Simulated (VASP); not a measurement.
# YNi5 in VASP: single point with r2SCAN

Aim: the single point of YNi5 with r2SCAN.

All numbers are computed with VASP 6.6.1; they aren't measurements. Logs are shortened: lines on timing, memory, paths and dates and some standing lists are left out, and cuts for length are marked.

### Step 1. The cell of the first run

The typed cell holds 6 atoms: a = 4.958 Å, b = 4.958 Å, c = 4.043 Å, α = 90.00°, β = 90.00°, γ = 120.00°.

### Step 2. Single point, r2SCAN

Input file POSCAR:

```
YNi5
1.0
    4.9577766700      0.0000000000      0.0000000000
   -2.4788883400      4.2935565100      0.0000000000
    0.0000000000      0.0000000000      4.0434326100
Ni Y
5 1
Direct
    0.5000000000      0.0000000000      0.5000000000
    0.5000000000      0.5000000000      0.5000000000
    0.0000000000      0.5000000000      0.5000000000
    0.3333000000      0.6667000000      0.0000000000
    0.6666000000      0.3333000000      0.0000000000
    0.0000000000      0.0000000000      0.0000000000
```

Input file INCAR.step1:

```
ALGO = Normal
EDIFF = 1E-4
ENCUT = 520
GGA = PE
ISMEAR = 0
LASPH = T
LCHARG = F
LREAL = F
LWAVE = T
NBANDS = 40
NELM = 80
PREC = Accurate
SIGMA = 0.2347
```

Input file INCAR.step2:

```
ALGO = Normal
EDIFF = 1E-7
ENCUT = 520
ISIF = 2
ISMEAR = 0
ISTART = 1
LASPH = T
LCHARG = T
LELF = T
LMIXTAU = T
LREAL = F
LVHAR = T
LWAVE = F
METAGGA = R2SCAN
NBANDS = 40
NELM = 80
PREC = Accurate
SIGMA = 0.2347
```

Input file KPOINTS:

```
k-points
0
Gamma
  6 6 6
```

Potentials or basis: VASP PAW PBE potentials, release 64 (Ni, Y_sv).

Started as:

```
cat potpaw_PBE.64/Ni/POTCAR potpaw_PBE.64/Y_sv/POTCAR > POTCAR
cp INCAR.step1 INCAR
mpirun -np 1 vasp_std > vasp.out
cp INCAR.step2 INCAR
mpirun -np 1 vasp_std > vasp.out
```

OUTCAR:

```text
EDIFF = 1E-7
   ENCUT = 520
   ISIF = 2
   ISMEAR = 0
   ISTART = 1
   LASPH = T
   LREAL = F
   METAGGA = R2SCAN
   NELM = 80
   PREC = Accurate

 ion  position               nearest neighbor table
   1  0.500  0.000  0.500-   4 2.48   4 2.48   5 2.48   5 2.48   3 2.48   3 2.48   2 2.48   2 2.48
                             6 3.20   6 3.20   6 3.20   6 3.20
   2  0.500  0.500  0.500-   5 2.48   5 2.48   4 2.48   4 2.48   1 2.48   1 2.48   3 2.48   3 2.48
                             6 3.20   6 3.20   6 3.20   6 3.20
   3  0.000  0.500  0.500-   4 2.48   4 2.48   5 2.48   5 2.48   1 2.48   1 2.48   2 2.48   2 2.48
                             6 3.20   6 3.20   6 3.20   6 3.20
   4  0.333  0.667  0.000-   1 2.48   1 2.48   3 2.48   3 2.48   2 2.48   2 2.48   5 2.86   6 2.86
                             6 2.86   5 2.86   6 2.86   5 2.86
   5  0.667  0.333  0.000-   1 2.48   1 2.48   2 2.48   2 2.48   3 2.48   3 2.48   4 2.86   6 2.86
                             6 2.86   4 2.86   4 2.86   6 2.86
   6  0.000  0.000  0.000-   5 2.86   4 2.86   5 2.86   4 2.86   4 2.86   5 2.86   2 3.20   2 3.20
                             2 3.20   2 3.20   3 3.20   3 3.20   3 3.20   3 3.20   1 3.20   1 3.20

  LATTYP: Found a hexagonal cell.
 ALAT       =     4.9577766700
 C/A-ratio  =     0.8155737701

  Lattice vectors:

 A1 = (   4.9577766700,   0.0000000000,   0.0000000000)
 A2 = (  -2.4788883400,   4.2935565100,   0.0000000000)
 A3 = (   0.0000000000,   0.0000000000,   4.0434326100)

Analysis of symmetry for initial positions (statically):
=====================================================================
 Subroutine PRICEL returns:
 Original cell was already a primitive cell.

 Routine SETGRP: Setting up the symmetry group for a
 hexagonal supercell.

 Subroutine GETGRP returns: Found  4 space group operations
 (whereof  4 operations were pure point group operations)
 out of a pool of 24 trial point group operations.

The static configuration has the point symmetry C_2v.

Analysis of symmetry for dynamics (positions and initial velocities):
=====================================================================
 Subroutine PRICEL returns:
 Original cell was already a primitive cell.

 Routine SETGRP: Setting up the symmetry group for a
 hexagonal supercell.

 Subroutine GETGRP returns: Found  4 space group operations
 (whereof  4 operations were pure point group operations)
 out of a pool of 24 trial point group operations.

The dynamic configuration has the point symmetry C_2v.

 Subroutine INISYM returns: Found  4 space group operations
 (whereof  4 operations are pure point group operations),
 and found     1 'primitive' translations

----------------------------------------------------------------------------------------

                                     Primitive cell

  volume of cell :      86.0705

  direct lattice vectors                    reciprocal lattice vectors
     4.957776670  0.000000000  0.000000000     0.201703317  0.116453574  0.000000000
    -2.478888340  4.293556510  0.000000000     0.000000000  0.232907148  0.000000000
     0.000000000  0.000000000  4.043432610     0.000000000  0.000000000  0.247314620

  length of vectors
     4.957776670  4.957773180  4.043432610     0.232906984  0.232907148  0.247314620

  position of ions in fractional coordinates (direct lattice)
     0.500000000  0.000000000  0.500000000
     0.500000000  0.500000000  0.500000000
     1.000000000  0.500000000  0.500000000
     0.333300000  0.666700000  0.000000000
     0.666600000  0.333300000  0.000000000
     0.000000000  0.000000000  0.000000000

  ion indices of the primitive-cell ions
   primitive index   ion index
                 1           1
                 2           2
                 3           3
                 4           4
                 5           5
                 6           6

----------------------------------------------------------------------------------------

 KPOINTS: k-points

Automatic generation of k-mesh.
 Grid dimensions read from file:
 generate k-points for:    6    6    6

 Generating k-lattice:

  Cartesian coordinates                     Fractional coordinates (reciprocal lattice)
     0.033617220  0.019408929  0.000000000     0.166666667  0.000000000  0.000000000
     0.000000000  0.038817858  0.000000000     0.000000000  0.166666667  0.000000000
     0.000000000  0.000000000  0.041219103     0.000000000  0.000000000  0.166666667

  Length of vectors
     0.038817831  0.038817858  0.041219103

  Shift w.r.t. Gamma in fractional coordinates (k-lattice)
     0.000000000  0.000000000  0.000000000

 Subroutine IBZKPT returns following result:
 ===========================================

 Found     52 irreducible k-points:

 Following reciprocal coordinates:
            Coordinates               Weight
  0.000000  0.000000  0.000000      1.000000
  0.166667  0.000000  0.000000      4.000000
  0.000000  0.166667  0.000000      2.000000
  0.333333  0.000000  0.000000      4.000000
  0.000000  0.333333  0.000000      2.000000
  0.500000  0.000000  0.000000      2.000000
[... 16 lines left out ...]
  0.333333  0.166667  0.166667      8.000000
 -0.166667  0.500000  0.166667      8.000000
 [... further k-points ...]
   k-points           NKPTS =     52   k-points in BZ     NKDIM =     52   number of bands    NBANDS=     40
   number of dos      NEDOS =    301   number of ions     NIONS =      6
   total plane-waves  NPLWV =  48000
   dimension x,y,z NGX =    40 NGY =   40 NGZ =   30
   dimension x,y,z NGXF=    80 NGYF=   80 NGZF=   60
   ions per type =               5   1
   NGX,Y,Z   is equivalent  to a cutoff of  13.41, 13.41, 12.33 a.u.
   NGXF,Y,Z  is equivalent  to a cutoff of  26.83, 26.83, 24.67 a.u.
 SYSTEM =  unknown system
   PREC   = accura    normal or accurate (medium, high low for compatibility)
   ISTART =      1    job   : 0-new  1-cont  2-samecut
   ICHARG =      0    charge: 1-file 2-atom 10-const
   ISPIN  =      1    spin polarized calculation?
   LNONCOLLINEAR =      F non collinear calculations
   LSORBIT =      F    spin-orbit coupling
   LASPH  =      T    aspherical Exc in radial PAW
   ENCUT  =  520.0 eV  38.22 Ry    6.18 a.u.   9.22  9.22  7.52*2*pi/ulx,y,z
   NELM   =     80;   NELMIN=  2; NELMDL=  0     # of ELM steps
   EDIFF  = 0.1E-06   stopping-criterion for ELM
   LREAL  =      F    real-space projection
   EDIFFG = 0.1E-05   stopping-criterion for IOM
   NSW    =      0    number of steps for IOM
   IBRION =     -1    ionic relax: 0-MD 1-quasi-New 2-CG
   NFREE  =      0    steps in history (QN), initial steepest desc. (CG)
   ISIF   =      2    stress and relaxation
   ISYM   =      2    0-nonsym 1-usesym 2-fastsym
   POTIM  = 0.5000    time-step for ionic-motion
   TEBEG  =    0.0;   TEEND  =   0.0 temperature during run
   PSTRESS=    0.0 pullay stress
   NELECT =      61.0000    total number of electrons
   NUPDOWN=      -1.0000    fix difference up-down
   EMIN   =  10.00;   EMAX   =-10.00  energy-range for DOS
   EFERMI =   0.00;   METHOD = LEGACY
   ISMEAR =     0;   SIGMA  =   0.23  broadening in eV -4-tet -1-fermi 0-gaus
   EFERMI_NEDOS =   21; number of points for ismear=-14 and -15
   IALGO  =     38    algorithm
   IMIX   =      4    mixing-type and parameters
     AMIX     =   0.40;   BMIX     =  1.00
     AMIX_MAG =   1.60;   BMIX_MAG =  1.00
  volume/ion in A,a.u.               =      14.35        96.81
  Fermi-wavevector in a.u.,A,eV,Ry     =   1.459598  2.758241 28.986219  2.130427
  Thomas-Fermi vector in A             =   2.576147
   LORBIT       =      0    0 simple, 1 ext, 2 COOP (PROOUT), +10 PAW based schemes
   METAGGA = R2SCAN    functional components
   LHFCALC =     F    Hartree Fock is set to
   AEXX    =    0.0000 exact exchange contribution
   IVDW    =     0    specifies the selected vdW correction
   LEPSILON=     F    determine dielectric tensor
   LRPA    =     F    only Hartree local field effects (RPA)
 non-spin polarized calculation
 Gauss-broadening in eV      SIGMA  =   0.23
  energy-cutoff  :      520.00
  volume of cell :       86.07
 maximum number of plane-waves:      2340
 NGX is ok and might be reduce to    40
   NGX = 19   NGY = 19   NGZ = 15

 number of electron      61.0000013 magnetization

 Free energy of the ion-electron system (eV)
  ---------------------------------------------------
  ext. energy  EPLUGINS =         0.00000000
  ---------------------------------------------------
  free energy    TOTEN  =       -81.52499917 eV

  energy without entropy =      -81.30329728  energy(sigma->0) =      -81.41414823

 E-fermi :   6.6627     XC(G=0): -12.8359

 val. band max:        6.6618132847   @ k =   0.0000   0.1667   0.3333
 cond. band min:       6.6900825235   @ k =   0.1667   0.1667   0.3333
 fundamental gap:      0.0282692389
 Fermi energy:         6.6626593656

 k-point     1 :       0.0000    0.0000    0.0000
  band No.  band energies     occupation
      1     -37.0824      2.00000
      2     -16.4285      2.00000
      3     -16.4187      2.00000
      4     -16.4187      2.00000
      5      -1.2255      2.00000
      6       2.5720      2.00000
[... 32 lines left out ...]
     39      10.9729      0.00000
     40      14.6267      0.00000

 k-point     2 :       0.1667    0.0000    0.0000
  band No.  band energies     occupation
      1     -37.0822      2.00000
      2     -16.4285      2.00000
      3     -16.4252      2.00000
      4     -16.4196      2.00000
      5      -0.9604      2.00000
      6       2.6896      2.00000
[... 32 lines left out ...]
     39      11.3679      0.00000
     40      14.6041      0.00000

 k-point     3 :       0.0000    0.1667    0.0000
  band No.  band energies     occupation
      1     -37.0822      2.00000
      2     -16.4285      2.00000
      3     -16.4252      2.00000
      4     -16.4196      2.00000
      5      -0.9604      2.00000
      6       2.6896      2.00000
[... 32 lines left out ...]
     39      11.3678      0.00000
     40      14.6041      0.00000

 k-point     4 :       0.3333    0.0000    0.0000
  band No.  band energies     occupation
      1     -37.0817      2.00000
      2     -16.4382      2.00000
      3     -16.4286      2.00000
      4     -16.4213      2.00000
      5      -0.2265      2.00000
      6       2.1064      2.00000
[... 32 lines left out ...]
     39      12.2416      0.00000
     40      14.2862      0.00000
[... 772 lines left out ...]
     39      11.6616      0.00000
     40      14.2167      0.00000

 k-point    23 :       0.3333    0.1667    0.1667
  band No.  band energies     occupation
      1     -37.0803      2.00000
      2     -16.4524      2.00000
      3     -16.4372      2.00000
      4     -16.4232      2.00000
      5       0.6237      2.00000
      6       1.7602      2.00000
[... 32 lines left out ...]
     39      12.5097      0.00000
     40      14.0508      0.00000

 k-point    24 :      -0.1667    0.5000    0.1667
  band No.  band energies     occupation
      1     -37.0803      2.00000
      2     -16.4524      2.00000
      3     -16.4372      2.00000
      4     -16.4232      2.00000
      5       0.6237      2.00000
      6       1.7601      2.00000
[... 32 lines left out ...]
     39      12.5098      0.00000
     40      14.0508      0.00000

 [... further k-points ...]

------------------------ aborting loop because EDIFF is reached ----------------------------------------

  FORCE on cell =-STRESS in cart. coord.  units (eV):
  Direction    XX          YY          ZZ          XY          YZ          ZX
  --------------------------------------------------------------------------------------
  -------------------------------------------------------------------------------------
  Total       -5.6484416     -5.6501843     -6.9206399      0.0000000      0.0000000      0.0000000
  in kB     -105.1440921   -105.1765317   -128.8256920      0.0000001      0.0000000      0.0000000
  external PRESSURE =    -113.0487719 kB  Pullay stress =       0.0000000 kB

 VOLUME and BASIS-vectors are now :
 -----------------------------------------------------------------------------
  energy-cutoff  :      520.00
  volume of cell :       86.07
      direct lattice vectors                 reciprocal lattice vectors
     4.957776670  0.000000000  0.000000000     0.201703317  0.116453574  0.000000000
    -2.478888340  4.293556510  0.000000000     0.000000000  0.232907148  0.000000000
     0.000000000  0.000000000  4.043432610     0.000000000  0.000000000  0.247314620

 POSITION                                       TOTAL-FORCE (eV/Angst)
 -----------------------------------------------------------------------------------
      2.47889      0.00000      2.02172        -0.000076      0.000000      0.000000
      1.23944      2.14678      2.02172        -0.000549      0.000273      0.000000
     -1.23944      2.14678      2.02172        -0.000549     -0.000273      0.000000
     -0.00025      2.86251      0.00000         0.001145     -0.000549      0.000000
      2.47864      1.43104      0.00000         0.001145      0.000549      0.000000
      0.00000      0.00000      0.00000        -0.001116      0.000000      0.000000
 -----------------------------------------------------------------------------------
    total drift:                                0.000012     -0.000000      0.000000

  FREE ENERGIE OF THE ION-ELECTRON SYSTEM (eV)
  ---------------------------------------------------
  free  energy   TOTEN  =       -81.5249991737 eV

  energy  without entropy=      -81.3032972801  energy(sigma->0) =      -81.41414823
```

Run time: 6.6 min. Hardware: 1 thread of Intel Xeon 6975P-C (Granite Rapids), shared host; peak memory 0.34 GiB.

What came out:

```yaml
Free_energy: -81.5250 eV
Pressure: -11.3 GPa
Band_gap_on_the_k_mesh: zero (an odd number of electrons rules out a gap without spin polarisation)
```

Caveat: the cell stands under tension; the PAW data sets were made with another functional, which shifts forces and pressure a little.
